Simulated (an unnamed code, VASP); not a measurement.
# WS2: VASP beside the unnamed code

Wanted: the spread between two codes on one cell, functional and k mesh. Of the first pair: The structure shown is the start of the unnamed-code relaxation below; VASP solves that cell, so the two are compared at the walk's first step.

Calculated with the unnamed code; plane waves, with VASP 6.6.1 beside it; PBE.

### 1. Starting point

The cell holds 3 atoms: 1 W and 2 S. Cell: a = 3.223 Å, b = 3.223 Å, c = 30.084 Å, α = 90.0°, β = 90.0°, γ = 60.0°. Vacuum lies along c. The height across the vacuum is the one that the program set for its solve, not the one typed.

### 2. The unnamed code: relaxation, PBE

The unnamed code runs on its default PAW (the set named soft_2) files.

The two programs are compared at the cell with which this relaxation starts, whose forces are those of its first step.

File input.yaml:

```yaml
crystal:
  lattice:
    - [3.22250549, 0.0, 0.0]
    - [1.61125275, 2.79077163, 0.0]
    - [0.0, 0.0, 19.08115]
  atoms:
    - { symbol: W, position: [0.66666667, 0.66666667, 0.50016434] }
    - { symbol: S, position: [0.0, 0.0, 0.41766492] }
    - { symbol: S, position: [0.0, 0.0, 0.58233508] }
  periodic: [true, true, false]
kpoints:
  mp_grid: { grid: [10, 10, 1] }
scf:
  occupations: { method: fermi_dirac, width: 0.05 }
hamiltonian:
  xc: pbe
  pseudopotentials: { kind: paw }
output:
  forces: true
  stress: true
relax:
  f_tol: 0.02
  max_steps: 50
  cell: {}
```

Started as:

```sh
> dft run input.yaml --threads 4 --pin off --max-ram 8192MiB --backend cpu --events-out ev --progress --plain --runs-dir out
```

Numbers of over 12 decimals in the logs are rounded to 6 here.

The log of the run:

```text
Warning: crystal.periodic: the lattice vector that does not repeat stood 0.000° off the slab's normal, 19.081 Å along it as the deck builds it. The run solves the slab on a vector along the normal, 30.084 Å long, with every atom where it was (on the deck's vector they left 15.94 Å outside them, and the widest stretch free of ions among them is 1.57 Å). A fractional position that the run reports is one of the run's ce [...]
crystal.periodic: the lattice vector that does not repeat stood 0.000° off the slab's normal, 19.081 Å along it as the deck builds it. The run solves the slab on a vector along the normal, 30.084 Å long, with every atom where it was (on the deck's vector they left 15.94 Å outside them, and the widest stretch free of ions among them is 1.57 Å). A fractional position that the run reports is one of the run's cell, which [...]
Engine: dft, x86_64-unknown-linux-gnu
Pseudopotentials: kind: paw
Pseudopotential: W, paw, valence charge 14, recommended cutoff 420 eV (normal), W.paw
Pseudopotential: S, paw, valence charge 6, recommended cutoff 420 eV (normal), S.paw
Functional definition: PBE
  parameter kappa = 0.804
  parameter beta = 0.066725
  exchange = pbe_x(kappa = kappa, mu = beta*pi^2/3)
  correlation = pbe_c(beta = beta)
Crystal: 3 atoms, lattice volume = 270.555 Å³
Basis set: ecut = 420 eV, 5369 PW (Γ), exchange–correlation on 48×48×432 points (8 copies of the dense FFT grid, shifted against one another)
Bands: 17, of which v1, the nominal top of the filled ones, is band 13 counted from 1 (12 counted from 0)
Symmetry: 6 space group operations
Space group: P3m1 (ITA 156), of the structure as read, at distance tolerance 6.5e-5 Å
k-points: 14 of 100 (time reversal used)
Non-local potential: W, projectors of the file, l = 0: 3, l = 1: 2, l = 2: 2, l = 3: 1
Non-local potential: S, projectors of the file, l = 0: 2, l = 1: 2, l = 2: 2
PAW form: soft (Blöchl's): semilocal exchange-correlation on the pseudo side does not see the compensation charge
PAW one-centre angular grid: W, 590 points (default); XC on 64 Gauss nodes
PAW one-centre angular grid: S, 110 points (default); XC on 64 Gauss nodes
Initial density: superposition of atomic densities (neutral atoms: chi_scale 0, normalization atom), corrected by the library's trained network
Initial wavefunctions: pseudopotential atomic-orbital guess
Functional: x = pbe(κ = 0.804, μ = 0.219515), c = pbe(β = 0.066725)
SCF iter   1: F=—  HF=-12191.414865 eV  |F-HF|=—  |Δ(HF+E_count)|=         —  Δρ=2.43e-3  dr2=1.69e-2  ethr=1.77e-3  ⟨swp⟩=14.5  Hψ=2359  notcnv=0
preconditioner: auto → none  [insulator: Δε(μ)=1.803 eV  Ē_g=8.513 eV  σ=0.050 eV  W_gap=1.00  n_scr=16 (ndim 8)  ℏωp=9.6 eV  f_vac=0.766  D(μ)=0.00/eV (n_scr^D=0)  ε∞_Penn≈2.3]
SCF iter   2: F=—  HF=-12191.427092 eV  |F-HF|=—  |Δ(HF+E_count)|=   1.22e-2  Δρ=2.41e-3  dr2=4.91e-2  ethr=6.51e-5  ⟨swp⟩=4.1  Hψ=760  notcnv=0
[...]
SCF iter   5: F=—  HF=-12191.422556 eV  |F-HF|=—  |Δ(HF+E_count)|=   1.28e-3  Δρ=1.99e-4  dr2=7.58e-5  ethr=9.05e-6  ⟨swp⟩=2.5  Hψ=350  notcnv=0
SCF iter   6: F=—  HF=-12191.422647 eV  |F-HF|=—  |Δ(HF+E_count)|=   9.09e-5  Δρ=5.75e-5  dr2=1.04e-5  ethr=2.92e-7  ⟨swp⟩=3.3  Hψ=505  notcnv=0
SCF iter   7: F=—  HF=-12191.422648 eV  |F-HF|=—  |Δ(HF+E_count)|=   1.04e-6  Δρ=2.14e-5  dr2=1.49e-6  ethr=3.99e-8  ⟨swp⟩=3.1  Hψ=492  notcnv=0
SCF iter   8: F=-12191.422648 eV  HF=-12191.422648 eV  |F-HF|=1.13e-7  |Δ(HF+E_count)|=   1.39e-7  Δρ=4.61e-6  dr2=5.81e-8  ethr=3.85e-10  ⟨swp⟩=6.4  Hψ=1595  notcnv=0
SCF 1 converged in 8 iterations: F = -12191.422648 eV  dr2 = 5.81e-8
  greatest PAW one-centre occupation: 1.000 electrons in one spin orbital (limit 2), on the W atom at site 0 (counted from 0), in its partial waves of l = 0
relax step   1: F+E_penalty+E_count = -12191.42264811 eV  Δ(F+E_penalty+E_count) = +0.000e0 eV  max|allowed force component| = 2.766e-1 eV/Å  Δτ_max = 0.0000 Å  P = -2.305 N/m  Ω = 270.555 Å³  fix = [c, alpha, beta]  reactions: c -0.000 N/m  (8 SCF iters, dr2 threshold 1.00e-7 eV, accepted)
[...]
relax step   2: F+E_penalty+E_count = -12191.43610695 eV  Δ(F+E_penalty+E_count) = -1.346e-2 eV  max|allowed force component| = 4.059e-2 eV/Å  Δτ_max = 0.0058 Å  P = +0.607 N/m  Ω = 262.860 Å³  energy of the carried Pulay correction = +2.553e-4 eV  fix = [c, alpha, beta]  reactions: c +0.000 N/m  (8 SCF iters, dr2 threshold 3.00e-7 eV, accepted)
[...]
relax step   3: F+E_penalty+E_count = -12191.43722341 eV  Δ(F+E_penalty+E_count) = -1.116e-3 eV  max|allowed force component| = 1.779e-2 eV/Å  Δτ_max = 0.0059 Å  P = -0.015 N/m  Ω = 264.852 Å³  energy of the carried Pulay correction = +1.885e-4 eV  fix = [c, alpha, beta]  reactions: c -0.000 N/m  (7 SCF iters, dr2 threshold 3.00e-7 eV, accepted)
[...]
relax step   4: F+E_penalty+E_count = -12191.43703789 eV  Δ(F+E_penalty+E_count) = +1.855e-4 eV  max|allowed force component| = 1.784e-2 eV/Å  Δτ_max = 0.0000 Å  P = -0.015 N/m  Ω = 264.852 Å³  fix = [c, alpha, beta]  reactions: c -0.000 N/m  stress off target by 1.55e-2 N/m on what of the cell is left free  SCF on the basis re-selected at this cell (its energy is not comparable with the rows above)  (7 SCF iters)
basis re-selected at this cell: Δ(F+E_penalty+E_count) = +1.855e-4 eV, ΔP = +0.000 N/m vs the last step (what re-selecting the basis moved, of the pressure what is left beyond the Pulay correction that the steps carried, after the strain that the cell walked since its last selection, with what the two solves' SCF thresholds leave and, on support functions, any second-order correction that the steps lacked; it is no m [...]
SCF converged after 7 iterations
Free energy (F): -12191.437038 eV
Harris-Foulkes:  -12191.437038 eV  (|F-HF|=1.46e-11)
Internal energy: -12191.437038 eV  (E = F + TS)
E sigma→0 (E₀):  -12191.437038 eV
Fermi energy:    -4.765082 eV
--- Per-component energies (eV) ---
  E_band       = -622.442937
  E_kinetic    = 665.016259
  E_local      = -43871.733171  (includes V_loc(G=0)·N_el)
  E_nonlocal   = 57.245318
  E_hartree    = 21538.182037
  E_xc         = -461.634237
  E_vxc        = -414.312435  (∫ρ·V_xc dr)
  E_paw        = -9763.059017  (= ΣΔE_a)
  E_vpaw       = -135.022613  (= ΣTr[D̂ρ^β])
  E_aug_tail   = -0.000059  (compensation charges beyond the density's cutoff)
  E_ewald      = 19644.545834
  E_smearing   = -0.000000  (= −TS)
  E_closure    = -0.000000  (closes the sum)
  Σ components = -12191.437038   (vs F -12191.437038, Δ=0.00e0)
--- Forces (eV/Å), atoms counted from 1 ---
  atom   1  W     -0.00000000    -0.00000000    -0.00019299
  atom   2  S      0.00000000    -0.00000000    -0.01764346
  atom   3  S      0.00000000     0.00000000     0.01783606
  max |Σ_I F_I| component: 3.86e-7 eV/Å
--- 2D stress c σ (N/m, compression-positive) ---
       -0.015469       0.000000       0.000000
        0.000000      -0.015469       0.000000
        0.000000       0.000000      -0.000000
  P = ½ c Tr σ = -0.0155 N/m
--- Relaxed structure (3 steps of the walk, 3 accepted, 1 SCFs on fresh bases) ---
  F+E_penalty+E_count = -12191.43703789 eV   max|allowed force component| = 1.784e-2 eV/Å   (the final SCF, on the basis selected at the relaxed cell)
  cell:  # Å, volume = 264.8517 Å³
    - [3.188356, -2.8561602322691675e-9, 0]
    - [1.594178, 2.761198, 0]
    - [0, 0, 30.084192]
  atoms:
    - { symbol: W, position: [0.666667, 0.666667, 0.317164] }
    - { symbol: S, position: [-1.4181162131837423e-16, -9.670583705660598e-17, 0.264980] }
    - { symbol: S, position: [-1.418641178865967e-16, -9.662709220429943e-17, 0.369348] }
```

It took 3.1 s on 4 threads of AMD EPYC 9R45 (Zen 5), shared host; peak memory 0.58 GiB.

The column dr2 measures how far the density is from self-consistency, as an energy; F and HF (Harris–Foulkes) agree once it is small.

### 3. VASP: single point, PBE, start cell, pair 1

The same cell, functional, mesh and smearing now go to VASP, with its own data sets.

Lines of VASP's logs that name or quote its potential files are left out.

File INCAR:

```
SYSTEM = WS2
PREC = Accurate
ENCUT = 520
EDIFF = 1E-06
NELM = 120
ISMEAR = -1
SIGMA = 0.05
LREAL = .FALSE.
ALGO = Normal
GGA = PE
NBANDS = 15
LASPH = .TRUE.
LORBIT = 11
LWAVE = .FALSE.
LCHARG = .FALSE.
ISIF = 2
LDIPOL = .TRUE.
IDIPOL = 3
DIPOL = 0.5 0.5 0.317
LVHAR = .TRUE.
GGA_COMPAT = .FALSE.
EFERMI = MIDGAP
NELMDL = -8
KPAR = 2
```

File POSCAR:

```
WS2
1.0
    3.2225050000      0.0000000000      0.0000000000
    1.6112530000      2.7907720000      0.0000000000
    0.0000000000      0.0000000000     30.0841920000
W S
1 2
Direct
    0.6666666827      0.6666664278      0.3172334161
    0.0000000000      0.0000000000      0.2649074637
    0.0000000000      0.0000000000      0.3693508870
```

File KPOINTS:

```
Automatic mesh
0
Gamma
10 10 1
0 0 0
```

PAW data sets: W and S (PBE family, release 64).

Started as:

```sh
> mpirun -np 2 vasp_std
```

The log of the run:

```text
[banner, memory and clock lines left out]
running    2 mpi-ranks, on    1 nodes
 distrk:  each k-point on    1 cores,    2 groups
 distr:  one band on    1 cores,    1 groups

 POSCAR found type information on POSCAR W S
 POSCAR found :  2 types and       3 ions
 LDA part: xc-table for (Slater+PW92), standard interpolation
 POSCAR, INCAR and KPOINTS ok, starting setup
 FFT: planning ... GRIDC
 FFT: planning ... GRID_SOFT
 FFT: planning ... GRID
 WAVECAR not read
 entering main loop
       N       E                     dE             d eps       ncg     rms          rms(c)
DAV:   1     0.136539384737E+03    0.13654E+03   -0.57640E+03   420   0.844E+02
DAV:   2    -0.730152923878E+01   -0.14384E+03   -0.13317E+03   743   0.160E+02
DAV:   3    -0.248789294592E+02   -0.17577E+02   -0.17435E+02   588   0.710E+01
DAV:   4    -0.252455220354E+02   -0.36659E+00   -0.36397E+00   583   0.126E+01
DAV:   5    -0.252542227958E+02   -0.87008E-02   -0.86968E-02   546   0.189E+00
DAV:   6    -0.252546030849E+02   -0.38029E-03   -0.38028E-03   600   0.406E-01
DAV:   7    -0.252546165381E+02   -0.13453E-04   -0.13453E-04   596   0.687E-02
DAV:   8    -0.252546171477E+02   -0.60962E-06   -0.60958E-06   542   0.146E-02    0.260E+01
DAV:   9    -0.239284599692E+02    0.13262E+01   -0.38983E+00   637   0.142E+01    0.111E+01
DAV:  10    -0.237936264832E+02    0.13483E+00   -0.11723E+00   539   0.888E+00    0.597E+00
DAV:  11    -0.237068640035E+02    0.86762E-01   -0.16976E-01   567   0.351E+00    0.869E-01
DAV:  12    -0.237059237138E+02    0.94029E-03   -0.28830E-02   602   0.116E+00    0.453E-01
DAV:  13    -0.237041521444E+02    0.17716E-02   -0.56226E-03   595   0.542E-01    0.162E-01
DAV:  14    -0.237040009550E+02    0.15119E-03   -0.54260E-04   553   0.182E-01    0.587E-02
[...]
DAV:  19    -0.237041212634E+02   -0.54753E-04   -0.58337E-06   483   0.953E-03    0.365E-03
DAV:  20    -0.237041384034E+02   -0.17140E-04   -0.29190E-07   498   0.308E-03    0.250E-03
DAV:  21    -0.237041656907E+02   -0.27287E-04   -0.11171E-06   412   0.271E-03    0.103E-03
DAV:  22    -0.237041708745E+02   -0.51838E-05   -0.26463E-07   456   0.148E-03    0.896E-04
DAV:  23    -0.237041781994E+02   -0.73249E-05   -0.25613E-07   407   0.141E-03    0.870E-04
DAV:  24    -0.237041796689E+02   -0.14695E-05   -0.39232E-08   455   0.592E-04    0.321E-04
DAV:  25    -0.237041817255E+02   -0.20566E-05   -0.62188E-08   399   0.692E-04    0.917E-05
DAV:  26    -0.237041820307E+02   -0.30524E-06   -0.67112E-09   441   0.358E-04
   1 F= -.23704182E+02 E0= -.23704182E+02  d E =-.132075E-08
```

[end of part 1 of 2]

[Lines on the potential files, build, host, timing and source positions are cut from VASP's logs without a mark.]

[Logs are printed without paths, hosts, clocks, repeated set-up lines and the standing remarks that a program may print on its own settings, such as how far it seeks lower states.]

[Hosts, paths, dates, database ids (printed as entryN), source tags and the programs' standing remarks are cut or masked in the printed files.]

[VASP runs that did not converge can be left out without a line of their own.]
